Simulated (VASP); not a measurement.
# Ta (Im-3m) in VASP: further runs

The runs below take Ta through single point, with PBEsol.

All numbers are computed with VASP 6.6.1; they aren't measurements. Logs are shortened: lines on timing, memory, paths and dates and some standing lists are left out, and cuts for length are marked.

### 1 The undisturbed crystal

Symmetry: Im-3m, No. 229, cubic system. The conventional cell has a = 3.310 Å, b = 3.310 Å, c = 3.310 Å, α = 90.00°, β = 90.00°, γ = 90.00°. Ta (site symmetry m-3m) is surrounded by 8 Ta at 2.87 Å.

### 2 Single point, PBEsol (1 of 3 Ta sites taken by W, cell and atoms relaxed)

File INCAR:

```
PREC     = Accurate       # precision mode
ENCUT    = 520            # plane-wave cutoff, eV
EDIFF    = 1E-6           # SCF threshold, eV
ISMEAR   = 0              # smearing method
SIGMA    = 0.1            # smearing width, eV
LREAL    = False          # projectors in reciprocal space
LASPH    = True           # aspherical terms in the spheres
NELM     = 60             # most SCF steps
ALGO     = Fast           # electronic algorithm
ISIF     = 2              # what is computed and relaxed
LWAVE    = False          # write WAVECAR
LCHARG   = False          # write CHGCAR
GGA      = PS             # functional
NBANDS   = 25             # bands
```

File KPOINTS:

```
regular mesh
0
Gamma
  14 14 14
```

File POSCAR:

```
Ta2W
1.0
    3.2215349209      0.0000000000      0.0000000000
    0.0000000000      3.2215349209      0.0000000000
   -1.6107674605     -1.6107674605      4.8831202855
W Ta
1 2
Direct
    0.0000000000      0.0000000000      0.0000000000
    0.3388201594      0.3388201594      0.6776403188
    0.6611798406      0.6611798406      0.3223596812
```

Potentials or basis: VASP PAW PBE potentials, release 64 (W_sv, Ta_pv).

Started as:

```console
$ cat potpaw_PBE.64/W_sv/POTCAR potpaw_PBE.64/Ta_pv/POTCAR > POTCAR
$ mpirun -np 1 vasp_std > vasp.out
```

OUTCAR:

```text
PREC = Accurate
   ENCUT = 520
   EDIFF = 1E-6
   ISMEAR = 0
   LREAL = False
   LASPH = True
   NELM = 60
   ISIF = 2
   GGA = PS

 ion  position               nearest neighbor table
   1  0.000  0.000  0.000-   3 2.77   2 2.77   3 2.77   2 2.77   2 2.77   3 2.77   3 2.77   2 2.77
                             3 3.31   2 3.31
   2  0.339  0.339  0.678-   1 2.77   1 2.77   1 2.77   1 2.77   3 2.86   3 2.86   3 2.86   3 2.86
                             3 3.15   1 3.31
   3  0.661  0.661  0.322-   1 2.77   1 2.77   1 2.77   1 2.77   2 2.86   2 2.86   2 2.86   2 2.86
                             2 3.15   1 3.31

  LATTYP: Found a body centered tetragonal cell.
 ALAT       =     3.2215349209
 C/A-ratio  =     3.0315488768

  Lattice vectors:

 A1 = (   1.6107674605,  -1.6107674604,  -4.8831202855)
 A2 = (  -1.6107674604,   1.6107674605,  -4.8831202855)
 A3 = (   1.6107674604,   1.6107674604,   4.8831202855)

Analysis of symmetry for initial positions (statically):
=====================================================================
 Subroutine PRICEL returns:
 Original cell was already a primitive cell.

 Routine SETGRP: Setting up the symmetry group for a
 body centered tetragonal supercell.

 Subroutine GETGRP returns: Found 16 space group operations
 (whereof 16 operations were pure point group operations)
 out of a pool of 16 trial point group operations.

The static configuration has the point symmetry D_4h.

Analysis of symmetry for dynamics (positions and initial velocities):
=====================================================================
 Subroutine PRICEL returns:
 Original cell was already a primitive cell.

 Routine SETGRP: Setting up the symmetry group for a
 body centered tetragonal supercell.

 Subroutine GETGRP returns: Found 16 space group operations
 (whereof 16 operations were pure point group operations)
 out of a pool of 16 trial point group operations.

The dynamic configuration has the point symmetry D_4h.

 Subroutine INISYM returns: Found 16 space group operations
 (whereof 16 operations are pure point group operations),
 and found     1 'primitive' translations

----------------------------------------------------------------------------------------

                                     Primitive cell

  volume of cell :      50.6784

  direct lattice vectors                    reciprocal lattice vectors
     3.221534921  0.000000000  0.000000000     0.310411038  0.000000000  0.102393546
     0.000000000  3.221534921  0.000000000     0.000000000  0.310411038  0.102393546
    -1.610767460 -1.610767460  4.883120286     0.000000000  0.000000000  0.204787091

  length of vectors
     3.221534921  3.221534921  5.388321385     0.326863046  0.326863046  0.204787091

  position of ions in fractional coordinates (direct lattice)
     0.000000000  0.000000000  0.000000000
     0.338820159  0.338820159  0.677640319
     0.661179841  0.661179841  0.322359681

  ion indices of the primitive-cell ions
   primitive index   ion index
                 1           1
                 2           2
                 3           3

----------------------------------------------------------------------------------------

 KPOINTS: regular mesh

Automatic generation of k-mesh.
 Grid dimensions read from file:
 generate k-points for:   14   14   14

 Generating k-lattice:

  Cartesian coordinates                     Fractional coordinates (reciprocal lattice)
     0.022172217  0.000000000  0.007313825     0.071428571  0.000000000  0.000000000
     0.000000000  0.022172217  0.007313825     0.000000000  0.071428571  0.000000000
     0.000000000  0.000000000  0.014627649     0.000000000  0.000000000  0.071428571

  Length of vectors
     0.023347360  0.023347360  0.014627649

  Shift w.r.t. Gamma in fractional coordinates (k-lattice)
     0.000000000  0.000000000  0.000000000

 Subroutine IBZKPT returns following result:
 ===========================================

 Found    244 irreducible k-points:

 Following reciprocal coordinates:
            Coordinates               Weight
  0.000000  0.000000  0.000000      1.000000
  0.071429  0.000000 -0.000000      8.000000
  0.142857  0.000000 -0.000000      8.000000
  0.214286  0.000000  0.000000      8.000000
  0.285714  0.000000  0.000000      8.000000
  0.357143  0.000000  0.000000      8.000000
[... 16 lines left out ...]
  0.214286  0.142857 -0.000000     16.000000
  0.285714  0.142857 -0.000000     16.000000
 [... further k-points ...]
   k-points           NKPTS =    244   k-points in BZ     NKDIM =    244   number of bands    NBANDS=     25
   number of dos      NEDOS =    301   number of ions     NIONS =      3
   total plane-waves  NPLWV =  23040
   dimension x,y,z NGX =    24 NGY =   24 NGZ =   40
   dimension x,y,z NGXF=    48 NGYF=   48 NGZF=   80
   ions per type =               1   2
   NGX,Y,Z   is equivalent  to a cutoff of  12.39, 12.39, 12.34 a.u.
   NGXF,Y,Z  is equivalent  to a cutoff of  24.77, 24.77, 24.68 a.u.
 SYSTEM =  unknown system
   PREC   = accura    normal or accurate (medium, high low for compatibility)
   ISTART =      0    job   : 0-new  1-cont  2-samecut
   ICHARG =      2    charge: 1-file 2-atom 10-const
   ISPIN  =      1    spin polarized calculation?
   LNONCOLLINEAR =      F non collinear calculations
   LSORBIT =      F    spin-orbit coupling
   LASPH  =      T    aspherical Exc in radial PAW
   ENCUT  =  520.0 eV  38.22 Ry    6.18 a.u.   5.99  5.99 10.02*2*pi/ulx,y,z
   NELM   =     60;   NELMIN=  2; NELMDL= -5     # of ELM steps
   EDIFF  = 0.1E-05   stopping-criterion for ELM
   LREAL  =      F    real-space projection
   EDIFFG = 0.1E-04   stopping-criterion for IOM
   NSW    =      0    number of steps for IOM
   IBRION =     -1    ionic relax: 0-MD 1-quasi-New 2-CG
   NFREE  =      0    steps in history (QN), initial steepest desc. (CG)
   ISIF   =      2    stress and relaxation
   ISYM   =      2    0-nonsym 1-usesym 2-fastsym
   POTIM  = 0.5000    time-step for ionic-motion
   TEBEG  =    0.0;   TEEND  =   0.0 temperature during run
   PSTRESS=    0.0 pullay stress
   NELECT =      36.0000    total number of electrons
   NUPDOWN=      -1.0000    fix difference up-down
   EMIN   =  10.00;   EMAX   =-10.00  energy-range for DOS
   EFERMI =   0.00;   METHOD = LEGACY
   ISMEAR =     0;   SIGMA  =   0.10  broadening in eV -4-tet -1-fermi 0-gaus
   EFERMI_NEDOS =   21; number of points for ismear=-14 and -15
   IALGO  =     68    algorithm
   IMIX   =      4    mixing-type and parameters
     AMIX     =   0.40;   BMIX     =  1.00
     AMIX_MAG =   1.60;   BMIX_MAG =  1.00
  volume/ion in A,a.u.               =      16.89       114.00
  Fermi-wavevector in a.u.,A,eV,Ry     =   1.460723  2.760367 29.030922  2.133713
  Thomas-Fermi vector in A             =   2.577139
   LORBIT       =      0    0 simple, 1 ext, 2 COOP (PROOUT), +10 PAW based schemes
   GGA     = PS    functional components
   LHFCALC =     F    Hartree Fock is set to
   AEXX    =    0.0000 exact exchange contribution
   IVDW    =     0    specifies the selected vdW correction
   LEPSILON=     F    determine dielectric tensor
   LRPA    =     F    only Hartree local field effects (RPA)
 non-spin polarized calculation
 RMM-DIIS sequential band-by-band and
 Gauss-broadening in eV      SIGMA  =   0.10
  energy-cutoff  :      520.00
  volume of cell :       50.68
 maximum number of plane-waves:      1391
   NGX = 11   NGY = 11   NGZ = 21

 number of electron      36.0000003 magnetization

 Free energy of the ion-electron system (eV)
  ---------------------------------------------------
  ext. energy  EPLUGINS =         0.00000000
  ---------------------------------------------------
  free energy    TOTEN  =       -39.14480928 eV

  energy without entropy =      -39.13223611  energy(sigma->0) =      -39.13852269

 E-fermi :   7.1385     XC(G=0): -13.1683

 val. band max:        7.1356253276   @ k =   0.5000   0.0714   0.2143
 cond. band min:       7.1388663699   @ k =  -0.2143   0.0000   0.0714
 fundamental gap:      0.0032410424
 Fermi energy:         7.1384925894

 k-point     1 :       0.0000    0.0000    0.0000
  band No.  band energies     occupation
      1     -65.9152      2.00000
      2     -30.2183      2.00000
      3     -30.1139      2.00000
      4     -30.1139      2.00000
      5     -26.7295      2.00000
      6     -26.4471      2.00000
[... 17 lines left out ...]
     24      10.9012      0.00000
     25      11.4657      0.00000

 k-point     2 :       0.0714    0.0000   -0.0000
  band No.  band energies     occupation
      1     -65.9149      2.00000
      2     -30.2188      2.00000
      3     -30.1254      2.00000
      4     -30.1119      2.00000
      5     -26.7213      2.00000
      6     -26.4590      2.00000
[... 17 lines left out ...]
     24      10.9157      0.00000
     25      11.9017      0.00000

 k-point     3 :       0.1429    0.0000   -0.0000
  band No.  band energies     occupation
      1     -65.9140      2.00000
      2     -30.2199      2.00000
      3     -30.1573      2.00000
      4     -30.1063      2.00000
      5     -26.7017      2.00000
      6     -26.4924      2.00000
[... 17 lines left out ...]
     24      11.0739      0.00000
     25      12.5726      0.00000

 k-point     4 :       0.2143    0.0000    0.0000
  band No.  band energies     occupation
      1     -65.9126      2.00000
      2     -30.2216      2.00000
      3     -30.2021      2.00000
      4     -30.0981      2.00000
      5     -26.6848      2.00000
      6     -26.5430      2.00000
[... 17 lines left out ...]
     24      11.3376      0.00000
     25      13.0581      0.00000

 k-point     5 :       0.2857    0.0000    0.0000
  band No.  band energies     occupation
      1     -65.9111      2.00000
      2     -30.2512      2.00000
      3     -30.2223      2.00000
      4     -30.0889      2.00000
      5     -26.6835      2.00000
      6     -26.6065      2.00000
[... 17 lines left out ...]
     24      11.6378      0.00000
     25      13.0493      0.00000

 k-point     6 :       0.3571    0.0000    0.0000
  band No.  band energies     occupation
      1     -65.9098      2.00000
      2     -30.2937      2.00000
      3     -30.2232      2.00000
      4     -30.0806      2.00000
      5     -26.6983      2.00000
      6     -26.6712      2.00000
[... 17 lines left out ...]
     24      11.7993      0.00000
     25      12.7503      0.00000
[... 393 lines left out ...]
 k-point    21 :      -0.0714    0.0714    0.0000
  band No.  band energies     occupation
      1     -65.9145      2.00000
      2     -30.2193      2.00000
      3     -30.1237      2.00000
      4     -30.1230      2.00000
      5     -26.7169      2.00000
      6     -26.4640      2.00000
[... 17 lines left out ...]
     24      10.8025      0.00000
     25      11.5825      0.00000

 k-point    22 :       0.1429    0.1429   -0.0000
  band No.  band energies     occupation
      1     -65.9127      2.00000
      2     -30.2170      2.00000
      3     -30.1522      2.00000
      4     -30.1477      2.00000
      5     -26.6810      2.00000
      6     -26.5052      2.00000
[... 17 lines left out ...]
     24      11.1064      0.00000
     25      11.3752      0.00000

 k-point    23 :       0.2143    0.1429   -0.0000
  band No.  band energies     occupation
      1     -65.9113      2.00000
      2     -30.2152      2.00000
      3     -30.1952      2.00000
      4     -30.1422      2.00000
      5     -26.6742      2.00000
      6     -26.5506      2.00000
[... 17 lines left out ...]
     24      11.0732      0.00000
     25      11.6953      0.00000

 k-point    24 :       0.2857    0.1429   -0.0000
  band No.  band energies     occupation
      1     -65.9098      2.00000
      2     -30.2454      2.00000
      3     -30.2123      2.00000
      4     -30.1341      2.00000
      5     -26.6806      2.00000
      6     -26.6155      2.00000
[... 17 lines left out ...]
     24      11.3264      0.00000
     25      11.9959      0.00000

 [... further k-points ...]

------------------------ aborting loop because EDIFF is reached ----------------------------------------

  FORCE on cell =-STRESS in cart. coord.  units (eV):
  Direction    XX          YY          ZZ          XY          YZ          ZX
  --------------------------------------------------------------------------------------
  -------------------------------------------------------------------------------------
  Total        0.1419585      0.1419585      0.1225258      0.0000000     -0.0000000     -0.0000000
  in kB        4.4879595      4.4879595      3.8736007      0.0000000     -0.0000000     -0.0000000
  external PRESSURE =       4.2831732 kB  Pullay stress =       0.0000000 kB

 VOLUME and BASIS-vectors are now :
 -----------------------------------------------------------------------------
  energy-cutoff  :      520.00
  volume of cell :       50.68
      direct lattice vectors                 reciprocal lattice vectors
     3.221534921  0.000000000  0.000000000     0.310411038  0.000000000  0.102393546
     0.000000000  3.221534921  0.000000000     0.000000000  0.310411038  0.102393546
    -1.610767460 -1.610767460  4.883120286     0.000000000  0.000000000  0.204787091

 POSITION                                       TOTAL-FORCE (eV/Angst)
 -----------------------------------------------------------------------------------
      0.00000      0.00000      0.00000         0.000000      0.000000      0.000000
     -0.00000     -0.00000      3.30900         0.000000      0.000000     -0.015130
      1.61077      1.61077      1.57412        -0.000000     -0.000000      0.015130
 -----------------------------------------------------------------------------------
    total drift:                               -0.000000      0.000000      0.000000

  FREE ENERGIE OF THE ION-ELECTRON SYSTEM (eV)
  ---------------------------------------------------
  free  energy   TOTEN  =       -39.1448092781 eV

  energy  without entropy=      -39.1322361115  energy(sigma->0) =      -39.13852269
```

Run time: 3.3 min. Hardware: 1 thread of Intel Xeon 6975P-C, shared host; peak memory 0.39 GiB.

What came out:

* Free energy: -39.1448 eV
* Pressure: 0.4 GPa
* Largest force: 0.015 eV/Å
* Band gap on the k mesh: none (metal or under the smearing width)

Forces in eV/Å, atoms in the order of the input:
```
W    0.000  0.000  0.000
Ta   0.000  0.000 -0.015
Ta   0.000  0.000  0.015
```

Caveat: the PAW data sets were made with another functional, which shifts forces and pressure a little. Spin-orbit coupling is left out, which matters for the levels of Ta, W.

(Part 1 of 2 ends here.)
